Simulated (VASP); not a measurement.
# ReOs (P-6m2) in VASP: notebook, part 2 of 2

VASP 6.6.1. Earlier steps stand in the parts before.

## (3) Single point, r2SCAN (biaxial strain in the a-b plane: +3.0 %)

Input file POSCAR:

```
ReOs
1.0
    2.8358205737      0.0000000000      0.0000000000
   -1.4179102868      2.4558926574      0.0000000000
    0.0000000000      0.0000000000      4.2857089593
Re Os
1 1
Direct
    0.6666666667      0.3333333333      0.5000000000
    0.0000000000      0.0000000000      0.0000000000
```

Input file INCAR.step1:

```
SYSTEM = ReOs
PREC = Accurate ; ENCUT = 520
ISMEAR = 0 ; SIGMA = 0.1
LREAL = .FALSE. ; LASPH = .TRUE.
NELM = 60 ; NBANDS = 14
GGA = PE ; ALGO = Normal
EDIFF = 1E-4 ; LWAVE = .TRUE.
LCHARG = .FALSE.
```

Input file INCAR.step2:

```
SYSTEM = ReOs
PREC = Accurate ; ENCUT = 520
EDIFF = 1E-6 ; ISMEAR = 0
SIGMA = 0.1 ; LREAL = .FALSE.
LASPH = .TRUE. ; NELM = 60
ALGO = Normal ; ISIF = 2
LWAVE = .FALSE. ; LCHARG = .FALSE.
METAGGA = R2SCAN ; LMIXTAU = .TRUE.
NBANDS = 14 ; ISTART = 1
```

Input file KPOINTS:

```
regular mesh
0
G
  18 18 10
  0 0 0
```

Potentials or basis: VASP PAW PBE potentials, release 64 (Re, Os).

Run with:

```bash
cat potpaw_PBE.64/Re/POTCAR potpaw_PBE.64/Os/POTCAR > POTCAR
cp INCAR.step1 INCAR
mpirun -np 1 vasp_std > vasp.out
cp INCAR.step2 INCAR
mpirun -np 1 vasp_std > vasp.out
```

OUTCAR:

```text
SYSTEM = ReOs
   PREC = Accurate
   ENCUT = 520
   EDIFF = 1E-6
   ISMEAR = 0
   LREAL = .FALSE.
   LASPH = .TRUE.
   NELM = 60
   ISIF = 2
   METAGGA = R2SCAN
   ISTART = 1

 ion  position               nearest neighbor table
   1  0.667  0.333  0.500-   2 2.70   2 2.70   2 2.70   2 2.70   2 2.70   2 2.70
   2  0.000  0.000  0.000-   1 2.70   1 2.70   1 2.70   1 2.70   1 2.70   1 2.70

  LATTYP: Found a hexagonal cell.
 ALAT       =     2.8358205737
 C/A-ratio  =     1.5112764887

  Lattice vectors:

 A1 = (   2.8358205737,   0.0000000000,   0.0000000000)
 A2 = (  -1.4179102868,   2.4558926574,   0.0000000000)
 A3 = (   0.0000000000,   0.0000000000,   4.2857089593)

Analysis of symmetry for initial positions (statically):
=====================================================================
 Subroutine PRICEL returns:
 Original cell was already a primitive cell.

 Routine SETGRP: Setting up the symmetry group for a
 hexagonal supercell.

 Subroutine GETGRP returns: Found 12 space group operations
 (whereof 12 operations were pure point group operations)
 out of a pool of 24 trial point group operations.

The static configuration has the point symmetry D_3h.

Analysis of symmetry for dynamics (positions and initial velocities):
=====================================================================
 Subroutine PRICEL returns:
 Original cell was already a primitive cell.

 Routine SETGRP: Setting up the symmetry group for a
 hexagonal supercell.

 Subroutine GETGRP returns: Found 12 space group operations
 (whereof 12 operations were pure point group operations)
 out of a pool of 24 trial point group operations.

The dynamic configuration has the point symmetry D_3h.

 Subroutine INISYM returns: Found 12 space group operations
 (whereof 12 operations are pure point group operations),
 and found     1 'primitive' translations

----------------------------------------------------------------------------------------

                                     Primitive cell

  volume of cell :      29.8477
[... 120 lines left out ...]
 non-spin polarized calculation
 Gauss-broadening in eV      SIGMA  =   0.10
  energy-cutoff  :      520.00
  volume of cell :       29.85
 maximum number of plane-waves:       820
 NGX is ok and might be reduce to    24
   NGX = 11   NGY = 11   NGZ = 15

 number of electron      15.0000001 magnetization

 Free energy of the ion-electron system (eV)
  ---------------------------------------------------
  ext. energy  EPLUGINS =         0.00000000
  ---------------------------------------------------
  free energy    TOTEN  =      -105.51996275 eV

  energy without entropy =     -105.51449001  energy(sigma->0) =     -105.51722638

 E-fermi :   7.8627     XC(G=0): -14.9305

 val. band max:        7.8495562977   @ k =   0.3889   0.0556   0.5000
 cond. band min:       7.8983190660   @ k =   0.2222   0.1111   0.2000
 fundamental gap:      0.0487627683
 Fermi energy:         7.8626795796

 k-point     1 :       0.0000    0.0000    0.0000
  band No.  band energies     occupation
      1      -2.6304      2.00000
      2       0.8020      2.00000
      3       5.4058      2.00000
      4       5.4058      2.00000
      5       6.4389      2.00000
      6       6.6391      2.00000
      7       6.6391      2.00000
      8       6.7137      2.00000
      9       6.7137      2.00000
     10       8.8472      0.00000
     11      10.4906      0.00000
     12      10.4906      0.00000
     13      18.1850      0.00000
     14      22.4401      0.00000
[... 377 lines left out ...]
      1       1.6162      2.00000
      2       1.8587      2.00000
      3       2.2602      2.00000
      4       4.7380      2.00000
      5       4.7669      2.00000
      6       6.2442      2.00000
      7       7.0060      2.00000
      8       9.9684      0.00000
      9      10.7578      0.00000
     10      11.5544      0.00000
     11      12.3393      0.00000
     12      15.1022      0.00000
     13      18.1648      0.00000
     14      18.6439      0.00000

 [... further k-points ...]

------------------------ aborting loop because EDIFF is reached ----------------------------------------

  FORCE on cell =-STRESS in cart. coord.  units (eV):
  Direction    XX          YY          ZZ          XY          YZ          ZX
  --------------------------------------------------------------------------------------
  -------------------------------------------------------------------------------------
  Total       -3.8945371     -3.8945371      0.1604765     -0.0000000     -0.0000000     -0.0000000
  in kB     -209.0526263   -209.0526263      8.6141277     -0.0000000     -0.0000000     -0.0000000
  external PRESSURE =    -136.4970416 kB  Pullay stress =       0.0000000 kB

 VOLUME and BASIS-vectors are now :
 -----------------------------------------------------------------------------
  energy-cutoff  :      520.00
  volume of cell :       29.85
      direct lattice vectors                 reciprocal lattice vectors
     2.835820574  0.000000000  0.000000000     0.352631619  0.203591960  0.000000000
    -1.417910287  2.455892657  0.000000000     0.000000000  0.407183920  0.000000000
     0.000000000  0.000000000  4.285708959     0.000000000  0.000000000  0.233333623

 POSITION                                       TOTAL-FORCE (eV/Angst)
 -----------------------------------------------------------------------------------
      1.41791      0.81863      2.14285        -0.000000     -0.000000      0.000000
      0.00000      0.00000      0.00000         0.000000      0.000000      0.000000
 -----------------------------------------------------------------------------------
    total drift:                                0.000000     -0.000000      0.000000

  FREE ENERGIE OF THE ION-ELECTRON SYSTEM (eV)
  ---------------------------------------------------
  free  energy   TOTEN  =      -105.5199627512 eV

  energy  without entropy=     -105.5144900122  energy(sigma->0) =     -105.51722638
```

OSZICAR.step1:

```text
N       E                     dE             d eps       ncg     rms          rms(c)
DAV:   1     0.517994514440E+02    0.51799E+02   -0.68959E+03  9846   0.115E+03
DAV:   2    -0.231172537238E+02   -0.74917E+02   -0.64419E+02  9480   0.307E+02
DAV:   3    -0.252388949571E+02   -0.21216E+01   -0.20673E+01  9476   0.481E+01
DAV:   4    -0.252579030308E+02   -0.19008E-01   -0.18964E-01  8394   0.390E+00
DAV:   5    -0.252581487767E+02   -0.24575E-03   -0.24566E-03  8970   0.382E-01    0.321E+01
DAV:   6    -0.241363532591E+02    0.11218E+01   -0.12293E+00 10622   0.143E+01    0.133E+01
DAV:   7    -0.240324049179E+02    0.10395E+00   -0.13846E+00 11802   0.383E+01    0.494E+00
DAV:   8    -0.237672157741E+02    0.26519E+00   -0.55645E-01 11958   0.193E+01    0.804E-01
DAV:   9    -0.237609449368E+02    0.62708E-02   -0.32010E-02  9708   0.177E+00    0.321E-01
DAV:  10    -0.237607383971E+02    0.20654E-03   -0.31058E-04  7670   0.407E-01    0.147E-01
DAV:  11    -0.237606716506E+02    0.66746E-04   -0.22924E-04  6126   0.407E-01
   1 F= -.23760672E+02 E0= -.23757618E+02  d E =-.610790E-02
```

It took 4.5 min on 1 thread of AMD EPYC 7R13 (Zen 3), shared host; peak memory 0.22 GiB.

What came out:

```
Free energy            : -105.5200 eV
Pressure               : -13.6 GPa
Band gap on the k mesh : zero (an odd number of electrons rules out a gap without spin polarisation)
```

Caveat: the cell differs from its parent crystal (biaxial strain in the a-b plane: +3.0 %); the stress differs along the axes, from -21 to 1 GPa; the PAW data sets were made with another functional, which shifts forces and pressure a little; spin-orbit coupling is left out, which moves the levels of the heavy elements.

## (4) Single point, r2SCAN (biaxial strain in the a-b plane: -3.0 %, then relaxed in part)

Input file POSCAR:

```
ReOs
1.0
    2.6706271422      0.0000000000      0.0000000000
   -1.3353135711      2.3128309492      0.0000000000
    0.0000000000      0.0000000000      4.4401787655
Re Os
1 1
Direct
    0.6666666667      0.3333333333      0.5000000000
    0.0000000000      0.0000000000      0.0000000000
```

Input file INCAR.step1:

```
SYSTEM = ReOs
PREC = Accurate
ENCUT = 520
ISMEAR = 0
SIGMA = 0.1
LREAL = .False.
LASPH = .True.
NELM = 80
NBANDS = 14
GGA = PE
ALGO = Normal
EDIFF = 1E-4
LWAVE = .True.
LCHARG = .False.
```

Input file INCAR.step2:

```
SYSTEM = ReOs
PREC = Accurate
ENCUT = 520
EDIFF = 1E-6
ISMEAR = 0
SIGMA = 0.1
LREAL = .False.
LASPH = .True.
NELM = 80
ALGO = Normal
ISIF = 2
LWAVE = .False.
LCHARG = .False.
METAGGA = R2SCAN
LMIXTAU = .True.
NBANDS = 14
ISTART = 1
```

Input file KPOINTS:

```
regular mesh
0
Gamma
  18 18 10
  0 0 0
```

Run with:

```bash
cat potpaw_PBE.64/Re/POTCAR potpaw_PBE.64/Os/POTCAR > POTCAR
cp INCAR.step1 INCAR
mpirun -np 1 vasp_std > vasp.out
cp INCAR.step2 INCAR
mpirun -np 1 vasp_std > vasp.out
```

Run time: 12 min. Hardware: 1 thread of Oxide Virtual Turin-like, shared host; peak memory 0.19 GiB.

It converged, with:

* Free energy: -105.4808 eV
* Pressure: 21.1 GPa
* Band gap on the k mesh: zero (an odd number of electrons rules out a gap without spin polarisation)

Stress tensor (GPa, compression positive):
```
31.09  0.00  0.00
 0.00 31.09  0.00
 0.00  0.00  1.06
```

Levels at points of the mesh, in eV from the Fermi level:
```
           k point  band 4  band 5  band 6  band 7  band 8  band 9  band 10  band 11
(0.00, 0.00, 0.00)   -2.72   -2.72   -1.48   -1.48   -0.47   -0.47    -0.13     2.98
(0.50, 0.00, 0.00)   -2.72   -2.50   -2.35   -1.64    3.11    3.76     4.82     5.77
(0.00, 0.00, 0.50)   -3.29   -2.93   -2.93   -2.30   -2.30    1.45     1.45     2.47
(0.50, 0.00, 0.50)   -5.30   -0.78    0.22    0.29    0.73    3.19     4.15     4.70
```

Caveat: the cell differs from its parent crystal (biaxial strain in the a-b plane: -3.0 %, then relaxed in part); the stress differs along the axes, from 1 to 31 GPa; the PAW data sets were made with another functional, which shifts forces and pressure a little; spin-orbit coupling is left out, which moves the levels of the heavy elements.

## (5) Single point, r2SCAN (biaxial strain in the a-b plane: -3.0 %)

Edit POSCAR of step 4 so:

```diff
@@ -4,3 +4,3 @@
    -1.3353135711      2.3128309492      0.0000000000
-    0.0000000000      0.0000000000      4.4401787655
+    0.0000000000      0.0000000000      4.4428225260
 Re Os
```

Input file INCAR.step1:

```
SYSTEM = ReOs
ALGO     = Normal         ! electronic algorithm
EDIFF    = 1E-4           ! SCF threshold, eV
ENCUT    = 520            ! plane-wave cutoff, eV
GGA      = PE             ! functional
ISMEAR   = 0              ! smearing method
LASPH    = .TRUE.         ! aspherical terms in the spheres
LCHARG   = .FALSE.        ! write CHGCAR
LREAL    = .FALSE.        ! projectors in reciprocal space
LWAVE    = .TRUE.         ! write WAVECAR
NBANDS   = 14             ! bands
NELM     = 80             ! most SCF steps
PREC     = Accurate       ! precision mode
SIGMA    = 0.1            ! smearing width, eV
```

Input file INCAR.step2:

```
SYSTEM = ReOs
ALGO     = Normal         ! electronic algorithm
EDIFF    = 1E-7           ! SCF threshold, eV
ENCUT    = 520            ! plane-wave cutoff, eV
ISIF     = 2              ! what is computed and relaxed
ISMEAR   = 0              ! smearing method
ISTART   = 1            
LASPH    = .TRUE.         ! aspherical terms in the spheres
LCHARG   = .FALSE.        ! write CHGCAR
LMIXTAU  = .TRUE.       
LREAL    = .FALSE.        ! projectors in reciprocal space
LWAVE    = .FALSE.        ! write WAVECAR
METAGGA  = R2SCAN         ! meta-GGA
NBANDS   = 14             ! bands
NELM     = 80             ! most SCF steps
PREC     = Accurate       ! precision mode
SIGMA    = 0.1            ! smearing width, eV
```

Input file KPOINTS:

```
k-points
0
G
  18 18 10
  0 0 0
```

Run with:

```bash
cat potpaw_PBE.64/Re/POTCAR potpaw_PBE.64/Os/POTCAR > POTCAR
cp INCAR.step1 INCAR
mpirun -np 1 vasp_std > vasp.out
cp INCAR.step2 INCAR
mpirun -np 1 vasp_std > vasp.out
```

Wall time 13 min (1 thread of Oxide Virtual Turin-like, shared host); peak memory 0.2 GiB.

Results (log left out):

| Property | Result |
| --- | --- |
| Free energy | -105.4809 eV |
| Pressure | 20.8 GPa |
| Band gap on the k mesh | zero (an odd number of electrons rules out a gap without spin polarisation) |

Stress tensor (GPa, compression positive):
```
30.93  0.00  0.00
 0.00 30.93  0.00
 0.00  0.00  0.53
```

Levels at points of the mesh, in eV from the Fermi level:
| k point | band 5 | band 6 | band 7 | band 8 | band 9 | band 10 |
| --- | --- | --- | --- | --- | --- | --- |
| (0.00, 0.00, 0.00) | -2.72 | -1.48 | -1.48 | -0.46 | -0.46 | -0.14 |
| (0.50, 0.00, 0.00) | -2.50 | -2.35 | -1.64 | 3.11 | 3.75 | 4.82 |
| (0.00, 0.00, 0.50) | -2.92 | -2.92 | -2.29 | -2.29 | 1.45 | 1.45 |
| (0.50, 0.00, 0.50) | -0.78 | 0.22 | 0.29 | 0.73 | 3.19 | 4.14 |

Caveat: the cell differs from its parent crystal (biaxial strain in the a-b plane: -3.0 %); the stress differs along the axes, from 1 to 31 GPa; the PAW data sets were made with another functional, which shifts forces and pressure a little; spin-orbit coupling is left out, which moves the levels of the heavy elements.

## (6) The runs side by side

| cell | gap on the mesh (eV) | pressure (GPa) |
| --- | --- | --- |
| a = 2.836, b = 2.836, c = 4.291 Å, angles 90.0, 90.0, 120.0°, 2 atoms | none | -14.1 |
| a = 2.836, b = 2.836, c = 4.286 Å, angles 90.0, 90.0, 120.0°, 2 atoms | none | -13.6 |
| a = 2.671, b = 2.671, c = 4.440 Å, angles 90.0, 90.0, 120.0°, 2 atoms | none | 21.1 |
| a = 2.671, b = 2.671, c = 4.443 Å, angles 90.0, 90.0, 120.0°, 2 atoms | none | 20.8 |

Alike in all rows: task single point; level r2SCAN; potentials or basis VASP PAW PBE potentials, release 64 (Re, Os); no spin polarisation; k mesh 18 × 18 × 10; cutoff (eV) 520; smearing gaussian 0.1 eV.

Caveats: the PAW data sets were made with another functional, which shifts forces and pressure a little; spin-orbit coupling is left out, which moves the levels of the heavy elements; the stress differs along the axes, from 1 to 31 GPa (at least some runs); the stress differs along the axes, from -21 to -0 GPa (at least some runs); the stress differs along the axes, from -21 to 1 GPa (at least some runs).

Absolute energies hang on the potentials; compare differences alone.

The gap in the log of VASP goes by the Fermi energy; the results here count the filled bands.